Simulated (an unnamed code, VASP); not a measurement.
# Cross-check of LiIn (Fd-3m) between VASP and the unnamed code, part 2 of 2

Aim: how closely do two programs agree when they are given the same cell, functional and k mesh? The cell is taken from a series of runs on this material, whose earlier steps may have relaxed, scaled, displaced or heated it; both programs get it as it stands.

VASP 6.6.1 and the unnamed code.

So far. Step 2 (unnamed code: single point, HSE06): The run ends at a pressure of 0.49 GPa.

## (3) VASP: single point, HSE06

Level of this step: HSE06; plane waves and PAW (Li_sv, In_d) (VASP).

The same cell, functional, mesh and smearing now go to VASP, with its own data sets.

Lines of VASP's logs that name or quote its potential files are left out.

The run reads the wave functions of an earlier VASP run, which isn't shown here.

Input file INCAR:

```
SYSTEM = LiIn
PREC = Accurate
ENCUT = 650
EDIFF = 1E-06
NELM = 100
ISMEAR = -1
SIGMA = 0.05
LREAL = .FALSE.
ALGO = Normal
LHFCALC = .TRUE.
AEXX = 0.25
GGA = PE
HFSCREEN = 0.208
LASPH = .TRUE.
NBANDS = 22
PRECFOCK = Fast
LORBIT = 11
LWAVE = .FALSE.
LCHARG = .FALSE.
KPAR = 8
ISIF = 2
```

Input file POSCAR:

```
LiIn
1.0
    0.0000000000      3.3908954021      3.3908954021
    3.3908954021      0.0000000000      3.3908954021
    3.3908954021      3.3908954021      0.0000000000
Li In
2 2
Direct
    0.5000000000      0.5000000000      0.5000000000
    0.7500000000      0.7500000000      0.7500000000
    0.0000000000      0.0000000000      0.0000000000
    0.2500000000      0.2500000000      0.2500000000
```

Input file KPOINTS:

```
Automatic mesh
0
Gamma
6 6 6
0 0 0
```

PAW data sets: Li_sv and In_d (PBE family, release 64).

The run is started by

```sh
> mpirun -np 8 vasp_std
```

Numbers of over 12 decimals in the logs are rounded to 6 here.

Log:

```text
[banner, memory and clock lines left out]
running    8 mpi-ranks, on    1 nodes
 distrk:  each k-point on    1 cores,    8 groups
 distr:  one band on    1 cores,    1 groups

 POSCAR found type information on POSCAR LiIn
 POSCAR found :  2 types and       4 ions
|                                                                             |
|           W    W    AA    RRRRR   N    N  II  N    N   GGGG   !!!           |
|           W    W   A  A   R    R  NN   N  II  NN   N  G    G  !!!           |
|           W    W  A    A  R    R  N N  N  II  N N  N  G       !!!           |
|           W WW W  AAAAAA  RRRRR   N  N N  II  N  N N  G  GGG   !            |
|           WW  WW  A    A  R   R   N   NN  II  N   NN  G    G                |
|           W    W  A    A  R    R  N    N  II  N    N   GGGG   !!!           |
|                                                                             |
|     For optimal performance we recommend to set                             |
|       NCORE = 2 up to number-of-cores-per-socket                            |
|     NCORE specifies how many cores store one orbital (NPAR=cpu/NCORE).      |
|     This setting can greatly improve the performance of VASP for DFT.       |
|     The default, NCORE=1 might be grossly inefficient on modern             |
|     multi-core architectures or massively parallel machines. Do your        |
|     Unfortunately you need to use the default for GW and RPA                |
|     calculations (for HF NCORE is supported but not extensively tested      |
|     yet).                                                                   |
|                                                                             |

 LDA part: xc-table for (Slater+PW92), standard interpolation
 found WAVECAR, reading the header
 POSCAR, INCAR and KPOINTS ok, starting setup
 FFT: planning ... GRIDC
 FFT: planning ... GRID_SOFT
 FFT: planning ... GRID
 reading WAVECAR
 the WAVECAR file was read successfully
 initial charge from wavefunction
 entering main loop
       N       E                     dE             d eps       ncg     rms          rms(c)
DAV:   1    -0.110161865075E+02   -0.11016E+02   -0.61104E-01   912   0.847E+00    0.510E+00
DAV:   2    -0.110240027477E+02   -0.78162E-02   -0.50338E-02   990   0.197E+00    0.409E+00
DAV:   3    -0.110238460813E+02    0.15667E-03   -0.61731E-03  1144   0.879E-01    0.308E+00
DAV:   4    -0.110238419250E+02    0.41564E-05   -0.45117E-04   980   0.233E-01    0.190E+00
DAV:   5    -0.110238392898E+02    0.26352E-05   -0.71533E-05  1198   0.692E-02    0.117E+00
DAV:   6    -0.110238401498E+02   -0.85999E-06   -0.10420E-05  1180   0.227E-02    0.710E-01
DAV:   7    -0.110238418259E+02   -0.16762E-05   -0.23638E-06   846   0.124E-02    0.428E-01
DAV:   8    -0.110238423964E+02   -0.57047E-06   -0.74169E-07   460   0.942E-03
   1 F= -.11023842E+02 E0= -.11021453E+02  d E =-.477874E-02
```

Parts of OUTCAR (step 3):

```text
ion  position               nearest neighbor table
   1  0.500  0.500  0.500-   4 2.94   4 2.94   4 2.94   4 2.94
   2  0.750  0.750  0.750-   3 2.94   3 2.94   3 2.94   3 2.94
   3  0.000  0.000  0.000-   2 2.94   2 2.94   2 2.94   2 2.94   4 2.94   4 2.94   4 2.94   4 2.94

  LATTYP: Found a face centered cubic cell.
 ALAT       =     6.7817908042

 Subroutine GETGRP returns: Found 48 space group operations
 (whereof 24 operations were pure point group operations)

The static configuration has the point symmetry T_d .
 The point group associated with its full space group is O_h .

 Found     16 irreducible k-points:

   k-points           NKPTS =     16   k-points in BZ     NKDIM =    216   number of bands    NBANDS=     22

   dimension x,y,z NGX =    40 NGY =   40 NGZ =   40
   dimension x,y,z NGXF=    80 NGYF=   80 NGZF=   80

   ENCUT  =  650.0 eV  47.77 Ry    6.91 a.u.   9.97  9.97  9.97*2*pi/ulx,y,z

   NELECT =      32.0000    total number of electrons

 k-points in reciprocal lattice and weights: Automatic mesh
   0.00000000  0.00000000  0.00000000       0.005
   0.16666667  0.00000000  0.00000000       0.037
   0.33333333  0.00000000  0.00000000       0.037
   0.50000000  0.00000000  0.00000000       0.019
   0.16666667  0.16666667  0.00000000       0.028
   0.33333333  0.16666667  0.00000000       0.111
   0.50000000  0.16666667  0.00000000       0.111
  -0.33333333  0.16666667  0.00000000       0.111
  -0.16666667  0.16666667  0.00000000       0.056
[...]
-0.33333333  0.33333333  0.16666667       0.111
  -0.33333333  0.50000000  0.16666667       0.056

  exchange ACFDT corr.  =         0.00000000  see jH, gK, PRB 81, 115126

 average (electrostatic) potential at core
       1 -54.5791       2 -54.5791       3 -89.0959       4 -89.0959

 E-fermi :   6.5643

 k-point     1 :       0.0000    0.0000    0.0000
  band No.  band energies     occupation
    ...
      9     -10.3958      2.00000
     10     -10.3958      2.00000
     11     -10.3330      2.00000
     12     -10.3330      2.00000
     13      -4.0092      2.00000
     14       7.1401      0.00002
     15       7.1401      0.00002
     16       7.1401      0.00002
     17       7.6900      0.00000
     18       7.6998      0.00000
    ...

 k-point     2 :       0.1667    0.0000    0.0000
  band No.  band energies     occupation
    ...
     12     -10.3188      2.00000
     13      -3.7295      2.00000
     14       4.1771      2.00000
     15       6.2974      1.99044
     16       6.2974      1.99043
     17       7.3923      0.00000
     18       8.5974      0.00000
     19       8.5974      0.00000
     20       9.9219      0.00000
     21       9.9219      0.00000
    ...

 k-point     3 :       0.3333    0.0000    0.0000
  band No.  band energies     occupation
    ...
     12     -10.3068      2.00000
     13      -2.9355      2.00000
     14       1.5168      2.00000
     15       5.6973      2.00000
     16       5.6973      2.00000
     17       6.9905      0.00040
     18       8.0132      0.00000
     19       8.0133      0.00000
     20      10.6162      0.00000
     21      11.5250      0.00000
    ...

  Total        0.1279771      0.1279771      0.1279771      0.0000000      0.0000000      0.0000000
  in kB        2.6294782      2.6294782      2.6294782      0.0000000      0.0000000      0.0000000
  external PRESSURE =       2.6294782 kB  Pullay stress =       0.0000000 kB

  energy-cutoff  :      650.00
  volume of cell :       77.98
      direct lattice vectors                 reciprocal lattice vectors
     0.000000000  3.390895402  3.390895402    -0.147453678  0.147453678  0.147453678
     3.390895402  0.000000000  3.390895402     0.147453678 -0.147453678  0.147453678
     3.390895402  3.390895402  0.000000000     0.147453678  0.147453678 -0.147453678

 POSITION                                       TOTAL-FORCE (eV/Angst)
 -----------------------------------------------------------------------------------
      3.39090      3.39090      3.39090        -0.000000     -0.000000      0.000000
      5.08634      5.08634      5.08634        -0.000000      0.000000      0.000000
      0.00000      0.00000      0.00000        -0.000000     -0.000000     -0.000000
      1.69545      1.69545      1.69545         0.000000      0.000000      0.000000
 -----------------------------------------------------------------------------------
    total drift:                               -0.000016      0.000002     -0.000008

  FREE ENERGIE OF THE ION-ELECTRON SYSTEM (eV)
  ---------------------------------------------------
  free  energy   TOTEN  =       -11.0238423964 eV

  energy  without entropy=      -11.0190636540  energy(sigma->0) =      -11.02145303

 total charge
# of ion       s       p       d       tot
------------------------------------------
    1        2.015   0.056   0.000   2.071
    2        2.015   0.056   0.000   2.071
    3        0.889   0.823   9.839  11.551
    4        0.889   0.823   9.839  11.551
--------------------------------------------------
tot          5.808   1.759  19.677  27.244

[... 3 further parts left out ...]
```

The k-mesh is coarse for a metal.

The run ends at a pressure of 0.26 GPa.

## (4) Side by side

Known differences besides the potentials themselves: exact exchange at q = 0 is treated differently, which shows on coarse meshes; VASP keeps PBE cores, the unnamed code makes them for the functional; the cutoff is 420 eV in the unnamed code and 650 eV in VASP; VASP takes a coarser grid for exact exchange (PRECFOCK = Fast). Total energies have different zeros and are not compared.

Compared:

```
      quantity  unnamed  VASP  difference
pressure (GPa)    0.49  0.26       +0.22
```

## (5) Results

```json
{
  "difference in pressure (single point, HSE06)": "0.22 GPa"
}
```

**Reading.** The difference in pressure is 0.22 GPa (single point, HSE06), within the 1 GPa picked in this series as the mark of a large difference. Such differences can come from data sets, numerical settings and the points named under the comparisons, not from the functional's error against experiment.

[Lines on the potential files, build, host, timing and source positions are cut from VASP's logs without a mark.]

[Logs are printed without paths, hosts, clocks, repeated set-up lines and the standing remarks that a program may print on its own settings, such as how far it seeks lower states.]

[Hosts, paths, dates, database ids (printed as entryN), source tags and the programs' standing remarks are cut or masked in the printed files.]

[VASP runs that did not converge can be left out without a line of their own.]
